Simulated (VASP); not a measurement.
# Which native defect does GaS form most easily?, part 17 of 17

Aim: formation energies of the vacancies and antisites of GaS, in the two limits of its composition. The start is a cell from a database of measured crystal structures.

VASP 6.6.1, plane waves and PAW; the level of theory is named at each step.

So far, formation energy of the neutral defect (eV): step 13 (energies of this defect, 31 atoms, defect vacancy, element Ga) 3.34; step 17 (this defect's formation energies, 31 atoms, defect vacancy, element S) 2.73; step 23 (energies of this defect, 32 atoms, defect substitution, element S) 3.36.

### 26. Partial density of one level, charge 0, defect S on the Ga site

Level of this step: PBE, spin-polarised, with small moments to start from; plane waves and PAW (S, Ga) (VASP).

Contents of INCAR:

```
SYSTEM = Ga15S17
PREC = Normal
ENCUT = 300
EDIFF = 1E-05
NELM = 120
ISMEAR = 0
SIGMA = 0.05
LREAL = Auto
ALGO = Fast
GGA = PE
ISPIN = 2
MAGMOM = 0.6 0 0 0 0 0.6 0.6 0.6 0 0 0 0 0 0 0 0 0 0 0 0 0 0 0 0 0 0 0 0 0 0 0 0
LWAVE = .FALSE.
LCHARG = .FALSE.
ISYM = 0
ISTART = 1
LPARD = .TRUE.
IBAND = 74
KPUSE = 1
LSEPB = .FALSE.
LSEPK = .FALSE.
NBANDS = 91
```

Contents of POSCAR:

```
Ga15S17
1.0
    7.2862163590      0.0000000000      0.0000000000
   -3.6431081796      6.3100484646      0.0000000000
    0.0000000000      0.0000000000     17.0378239567
S Ga
17 15
Direct
    0.3624009188      0.1555369487      0.7954291527
    0.3331116926      0.1672118817      0.3869571676
    0.3328481625      0.6668501369      0.3869866022
    0.8332490378      0.1673873325      0.3869092450
    0.8329512972      0.6670241734      0.3869601113
    0.1482968112      0.3719980810      0.9043143464
    0.1910868388      0.8851453331      0.8630214759
    0.7644285138      0.4002406819      0.9108388821
    0.6667278703      0.8433131888      0.8864216409
    0.3333461086      0.1671143719      0.1138154711
    0.3334316365      0.6677484451      0.1142592882
    0.8329949420      0.1668781043      0.1142199960
    0.8334472945      0.6680321278      0.1144883389
    0.1530569604      0.3134134590      0.6130866899
    0.1408249087      0.7893537234      0.6110279598
    0.6556867722      0.3154530358      0.6112133326
    0.6590083553      0.8261428692      0.6170645863
    0.3316162106      0.6621236662      0.8249609563
    0.8387901223      0.1877936868      0.8291115572
    0.8260142349      0.6672535192      0.8244433279
    0.1664297233      0.3337507731      0.3228102256
    0.1664289847      0.8337634204      0.3231381524
    0.6664883024      0.3338145317      0.3229050972
    0.6663034412      0.8338591302      0.3231770703
    0.3115145270      0.1271536598      0.6612285326
    0.3258440594      0.6443126233      0.6803853938
    0.8245595424      0.1590505695      0.6833665842
    0.8105057830      0.6437993652      0.6795465108
    0.1667463038      0.3338760633      0.1775430886
    0.1668987052      0.8344478347      0.1780485402
    0.6664966029      0.3340728913      0.1776874278
    0.6664332257      0.8341831011      0.1781743183
```

Contents of KPOINTS:

```
Automatic mesh
0
Gamma
2 2 1
0 0 0
```

Potentials, in the order of the species: S and Ga (PBE family, release 64).

The run starts from files that an earlier step left in the folder.

Started as:

```
mpirun -np 8 vasp_std
```

Output:

```text
[banner, memory and clock lines left out]
[...]
|                                                                             |
|           W    W    AA    RRRRR   N    N  II  N    N   GGGG   !!!           |
|           W    W   A  A   R    R  NN   N  II  NN   N  G    G  !!!           |
|           W    W  A    A  R    R  N N  N  II  N N  N  G       !!!           |
|           W WW W  AAAAAA  RRRRR   N  N N  II  N  N N  G  GGG   !            |
|           WW  WW  A    A  R   R   N   NN  II  N   NN  G    G                |
|           W    W  A    A  R    R  N    N  II  N    N   GGGG   !!!           |
|                                                                             |
|     For optimal performance we recommend to set                             |
|       NCORE = 2 up to number-of-cores-per-socket                            |
|     NCORE specifies how many cores store one orbital (NPAR=cpu/NCORE).      |
|     This setting can greatly improve the performance of VASP for DFT.       |
|     The default, NCORE=1 might be grossly inefficient on modern             |
[...]
|     The number of bands has been changed from the values supplied in        |
|     The orbitals not found in the WAVECAR file will be initialized with     |
|     random numbers, which is usually adequate. For correlated               |
|     calculations, however, you should redo the groundstate calculation.     |
|     I found NBANDS = 91. Now, NBANDS = 96.                                  |
|                                                                             |

 found WAVECAR, reading the header
  number of bands has changed, file:    91 present:    96
  trying to continue reading WAVECAR, but it might fail
 POSCAR, INCAR and KPOINTS ok, starting setup
[...]
reading WAVECAR
 random initialization beyond band           91
 the WAVECAR file was read successfully
Calculating partial charge density.
NBMOD not found, set to   1
Use   1 KPOINTS:           1

NBMOD is set to   1
Selected bands:    74
Selected     1 kpoints to calculate charge density.
Selected k-points:     1
Calculating partial charge density only with a part of the kpoint set.
This may change the weights of the k-points.
So I hope you know, what you are doing.
k-point no.    1; bands inside the range    1
  74
Finished calculating partial charge density.
VASP will stop now.

[... 2 parts as in an earlier step ...]
```

Wall time 4.2 s (8 MPI ranks of Intel Xeon Platinum 8259CL at 2.50GHz (Skylake/Cascade Lake), shared host); 29 s of CPU time.

Parts of OUTCAR (step 26):

```text
[... 1 part as in an earlier step ...]

[... 1 further part left out ...]
```

### 27. Relaxing the defect, 32 atoms, charge -1, defect S on the Ga site

This step: PBE; plane waves and PAW (S, Ga) (VASP 6.6.1).

This cell carries charge -1, set by NELECT and balanced by a uniform background.

Contents of INCAR:

```
SYSTEM = Ga15S17
PREC = Normal
ENCUT = 300
EDIFF = 1E-05
NELM = 120
ISMEAR = 0
SIGMA = 0.05
LREAL = Auto
ALGO = Fast
GGA = PE
NELECT = 148
LORBIT = 11
LWAVE = True
LCHARG = .FALSE.
NCORE = 8
IBRION = 2
NSW = 50
ISIF = 2
EDIFFG = -0.03
POTIM = 0.4
MAXMIX = 40
ISYM = 0
```

Contents of POSCAR:

```
Ga15S17
1.0
    7.2862163590      0.0000000000      0.0000000000
   -3.6431081796      6.3100484646      0.0000000000
    0.0000000000      0.0000000000     17.0378239567
S Ga
17 15
Direct
    0.3367093500      0.1705729000      0.8232683500
    0.3333333300      0.1666666700      0.3866971200
    0.3333333300      0.6666666700      0.3866971200
    0.8333333300      0.1666666700      0.3866971200
    0.8333333300      0.6666666700      0.3866971200
    0.1675378900      0.3346302700      0.8849676900
    0.1625816500      0.8342822200      0.8858752700
    0.6694418300      0.3369443300      0.8837939500
    0.6666666700      0.8333333300      0.8866971200
    0.3333333300      0.1666666700      0.1133028800
    0.3333333300      0.6666666700      0.1133028800
    0.8333333300      0.1666666700      0.1133028800
    0.8333333300      0.6666666700      0.1133028800
    0.1666666700      0.3333333300      0.6133028800
    0.1666666700      0.8333333300      0.6133028800
    0.6666666700      0.3333333300      0.6133028800
    0.6666666700      0.8333333300      0.6133028800
    0.3333333300      0.6666666700      0.8226865200
    0.8333333300      0.1666666700      0.8226865200
    0.8333333300      0.6666666700      0.8226865200
    0.1666666700      0.3333333300      0.3226865200
    0.1666666700      0.8333333300      0.3226865200
    0.6666666700      0.3333333300      0.3226865200
    0.6666666700      0.8333333300      0.3226865200
    0.3176800000      0.1576856900      0.6770057400
    0.3333333300      0.6666666700      0.6773134800
    0.8333333300      0.1666666700      0.6773134800
    0.8333333300      0.6666666700      0.6773134800
    0.1666666700      0.3333333300      0.1773134800
    0.1666666700      0.8333333300      0.1773134800
    0.6666666700      0.3333333300      0.1773134800
    0.6666666700      0.8333333300      0.1773134800
```

KPOINTS is that of step 26.

Started as:

```
mpirun -np 8 vasp_std
```

Output:

```text
[... set-up lines as in an earlier step ...]
 entering main loop
       N       E                     dE             d eps       ncg     rms          rms(c)
DAV:   1     0.642786295975E+03    0.64279E+03   -0.43167E+04   736   0.872E+02
DAV:   2    -0.579815506050E+02   -0.70077E+03   -0.67809E+03   895   0.192E+02
DAV:   3    -0.129079846515E+03   -0.71098E+02   -0.70122E+02   872   0.657E+01
DAV:   4    -0.131631933734E+03   -0.25521E+01   -0.25215E+01   912   0.131E+01
DAV:   5    -0.131714590216E+03   -0.82656E-01   -0.81957E-01   904   0.238E+00BRMIX: very serious problems
 the old and the new charge density differ
 old charge density:   147.00000 new  148.00000
    0.317E+01
RMM:   6    -0.127364542325E+03    0.43500E+01   -0.83292E+00   728   0.559E+00    0.197E+01
RMM:   7    -0.127277581429E+03    0.86961E-01   -0.79627E+00   729   0.541E+00    0.535E+00
RMM:   8    -0.127207623655E+03    0.69958E-01   -0.12786E+00   729   0.261E+00    0.268E+00
RMM:   9    -0.127019495236E+03    0.18813E+00   -0.26886E-01   733   0.120E+00    0.146E+00
[...]
RMM:  17    -0.126961878850E+03   -0.70909E-05   -0.37101E-05   511   0.155E-02
   1 F= -.12696188E+03 E0= -.12694681E+03  d E =-.126962E+03
[... from here on, the cycles between the ionic steps are left out ...]
   2 F= -.12748185E+03 E0= -.12747330E+03  d E =-.519975E+00
   5 F= -.12794686E+03 E0= -.12794286E+03  d E =-.135319E+00
   9 F= -.12802829E+03 E0= -.12802609E+03  d E =-.570146E-01
  13 F= -.12812841E+03 E0= -.12812703E+03  d E =-.313655E-01
  17 F= -.12834848E+03 E0= -.12834815E+03  d E =-.185479E+00
  21 F= -.12851544E+03 E0= -.12851544E+03  d E =-.144050E+00
  25 F= -.12873865E+03 E0= -.12873865E+03  d E =-.223206E+00
  29 F= -.12899604E+03 E0= -.12899585E+03  d E =-.645473E-01
  33 F= -.12912111E+03 E0= -.12912111E+03  d E =-.447979E-01
  37 F= -.12915562E+03 E0= -.12915562E+03  d E =-.977522E-02
  41 F= -.12917139E+03 E0= -.12917139E+03  d E =-.457483E-02
  45 F= -.12917661E+03 E0= -.12917661E+03  d E =-.133573E-02
  48 F= -.12917745E+03 E0= -.12917745E+03  d E =-.847866E-03
  49 F= -.12917808E+03 E0= -.12917808E+03  d E =-.627929E-03
 trial-energy change:   -0.000628  1 .order   -0.000583   -0.001050   -0.000116
 step:   2.7344(harm=  2.8089)  dis= 0.00478  next Energy=  -129.178087 (dE=-0.633E-03)
 reached required accuracy - stopping structural energy minimisation
 writing wavefunctions
```

It took 5.1 min on 8 MPI ranks; peak memory 1.1 GiB; 40 min of CPU time.

Parts of OUTCAR (step 27):

```text
  Total        9.8724414     10.5036952      5.9700179     -1.7486451      0.0842318     -0.1582831
  in kB       20.1923220     21.4834393     12.2106092     -3.5765423      0.1722811     -0.3237399
  external PRESSURE =      17.9621235 kB  Pullay stress =       0.0000000 kB

 POSITION                                       TOTAL-FORCE (eV/Angst)
 -----------------------------------------------------------------------------------
      1.75607      1.76765     13.35484         0.007329      0.012836     -0.007324
      1.81999      1.04921      6.56233        -0.000451     -0.000332      0.002523
     -0.00322      4.20415      6.56486         0.005900      0.002770     -0.001144
      5.46821      1.04884      6.56764         0.000002     -0.007693     -0.003959
      3.64789      4.20711      6.57159        -0.006794      0.002249     -0.002191
     -0.61074      2.11595     15.58324         0.003283      0.003796      0.010781
     -1.95596      5.31280     15.30186        -0.012441      0.006053      0.001391
      3.37628      1.91714     14.66051         0.012811      0.011088      0.017642
      1.72670      5.10145     15.08833         0.005996      0.011874      0.019076
      1.82310      1.05403      1.91466        -0.000140     -0.003928     -0.008773
      0.00190      4.20549      1.91277         0.003968      0.001622     -0.003050
      5.45760      1.04420      1.92544        -0.000483     -0.009411     -0.003082
      3.63874      4.20225      1.91495        -0.006088      0.002034     -0.001116
      0.10891      2.09761     10.42533        -0.000732     -0.016583     -0.013496
[...]
-----------------------------------------------------------------------------------
    total drift:                                0.008886      0.025441      0.017014

  FREE ENERGIE OF THE ION-ELECTRON SYSTEM (eV)
  ---------------------------------------------------
  free  energy   TOTEN  =      -129.1780811079 eV

  energy  without entropy=     -129.1780810773  energy(sigma->0) =     -129.17808109

[... 3 parts as in an earlier step ...]

[... 1 further part left out ...]
[key lines of the parts left out:]
E-fermi :   2.5974
```

The run ended after 49 ionic steps, 2.216 eV below its first step, once the forces on the free atoms met EDIFFG = -0.03.

S left its start by 0.98 Å, and its nearest neighbours now lie at 2.09, 2.27 and 3.23 Å.

### 28. Energies of this defect, 32 atoms, defect substitution, element Ga

This step: point defect, PBE; plane waves and PAW (VASP 6.6.1).

Derived from the runs above.

Levels and occupations at the first k-point; a full level shows 1, which is two electrons in a run without spin and one in a spin channel. The single-particle levels (eV, zero at the valence-band top of the host):

|  | conduction bottom | valence top |
| --- | --- | --- |
| q = 0 | 1.87 | 0.00 |
| q = -1 | 1.87 | 0.00 |

|  | spin | occupation | energy (eV) |
| --- | --- | --- | --- |
| q = 0 | down | 0 | 0.88 |

E_f is E(defect cell) less E(perfect cell), corrected for the atoms exchanged with their references. For charge q, q times the Fermi level (the perfect cell's valence-band top plus E_F) and an image-charge term are added.

References, in eV an atom: Ga -2.908 (crystal Cmce) and S -4.111 (S8 molecule). They were run at the supercell's cutoff and functional, without U, and count both elements from their own phases.

Atoms lie up to 1.28 Å apart between the charge states, so they relaxed to different structures, or to copies of one under the host's symmetry, and each may be only a local minimum.

By charge state:

```csv
charge,"formation energy, Fermi level at the valence-band top (eV)",of which image charge (eV),shift of the far core potentials (eV),moment (μB),largest move from the displaced start (Å)
-1,3.521,0.124,-0.719,no spin,0.97
0,2.610,0.000,0.069,1.01,0.69
```

The image-charge term is the point-charge Madelung energy over a dielectric constant of 7.86 (electrons and ions), scaled by 1 − (1 − 1/ε)/3. The potential shift aligns the single-particle levels and is not added to the energies; levels within 0.4 eV of an edge, or in cells whose shift exceeds 0.2 eV, are left out, since at this cell size they may be band states; some may be the defect's own. The shift reaches 0.72 eV here; since it is left out, levels between charges can be wrong by as much, and with them the order of the charges.

Levels between neighbouring charges run, above the valence-band top: (0/-1) at 0.91 eV. The gap of the perfect cell on its mesh is 1.87 eV; a level outside it means that one of its two charges is never the lower one for a Fermi level in the gap.

### 29. All defects in both limits

This step: native point defects, PBE; plane waves and PAW (VASP 6.6.1).

Derived from the runs above.

Fermi level at the valence-band top; the limits come from the host's formation enthalpy alone, competing phases left out. Formation energies:

```
          defect  charge  formation energy, Ga-rich (eV)  formation energy, S-rich (eV)  moment (μB)
      Ga vacancy       0                           3.337                           2.06       0.9985
      Ga vacancy      -1                           3.905                          2.628      no spin
       S vacancy       0                           1.449                          2.726      no spin
       S vacancy       1                           1.591                          2.868       0.7816
Ga on the S site       0                           2.078                          4.632       0.5021
Ga on the S site       2                           1.119                          3.674       0.4981
S on the Ga site       0                           3.887                          1.333        1.006
S on the Ga site      -1                           4.798                          2.244      no spin
```

### 30. Outcome

| Item | Value |
| --- | --- |
| gap of the perfect supercell, on its mesh | 1.87 eV |
| host formation enthalpy | -0.639 eV/atom |
| dielectric constant in the correction | 7.86 |

In words: In the Ga-rich limit the lowest line is the Ga on the S site (+2) at the valence-band top, the S vacancy (0) at mid-gap and the S vacancy (0) at the conduction-band bottom. In the S-rich limit the lowest line is the S on the Ga site (0) at the valence-band top, the S on the Ga site (-1), with the S on the Ga site (0) under 0.1 eV above it, at mid-gap and the S on the Ga site (-1) at the conduction-band bottom. These atoms left the site that names them: Ga on the S site (+2, by 1.3 Å). Such a defect is rather a vacancy beside an interstitial. Left out of the table, since they ran without spin and ended on a partly filled level: Ga vacancy at charge -3; S vacancy at charge +2. The lowest lines named above hold among the rest alone. The crystal is layered and no dispersion term is used, so the spacing and binding between its layers, and what hangs on them, are unreliable. Semilocal functionals make the gap too small, so levels near the band edges are uncertain. S counts from free molecules, which lie above the solid by its heat of sublimation. The supercell of 32 atoms is small. These states ended with partly filled levels and may be another charge plus a band carrier: Ga on the S site (+2); Ga on the S site (0); Ga vacancy (-3); Ga vacancy (0); S vacancy (+1). Potential shifts are not applied, only the charges listed were run, and a negative energy means that the Fermi level can't reach that place or the limit lies outside the host's range, or that the host's structure gives way. Each defect was run on one site, no other kinds were tried, and all belong to one structure, the phase of space group P6_3/mmc. The limits are set by the pure elements; where other compounds of the two lie between, the true range is narrower and the order of defects can differ.

Comparison with the measured values:

| quantity | measured | PBE |
| --- | --- | --- |
| band gap (least gap) (eV) | 2.58 | 1.87 (-0.71 eV) |

Measured values from pmc:11054839 (2024).

Verdict: The band gap is off by -0.71 eV: a clear miss. Local and semilocal functionals usually give gaps below the measured ones. An optical gap can lie under the band gap by the exciton's binding. Zero-point and thermal motion shift the measured gap.

[Lines on the potential files, build, host, timing and source positions are cut from VASP's logs without a mark.]

[Logs are printed without paths, hosts, clocks, repeated set-up lines and the standing remarks that a program may print on its own settings, such as how far it seeks lower states.]

[Hosts, paths, dates, database ids (printed as entryN), source tags and the programs' standing remarks are cut or masked in the printed files.]

[In band tables of VASP the shares of atoms and orbitals are scaled to a sum of 1 inside the atoms' spheres.]

[Runs that stopped without an error message from VASP are left out.]
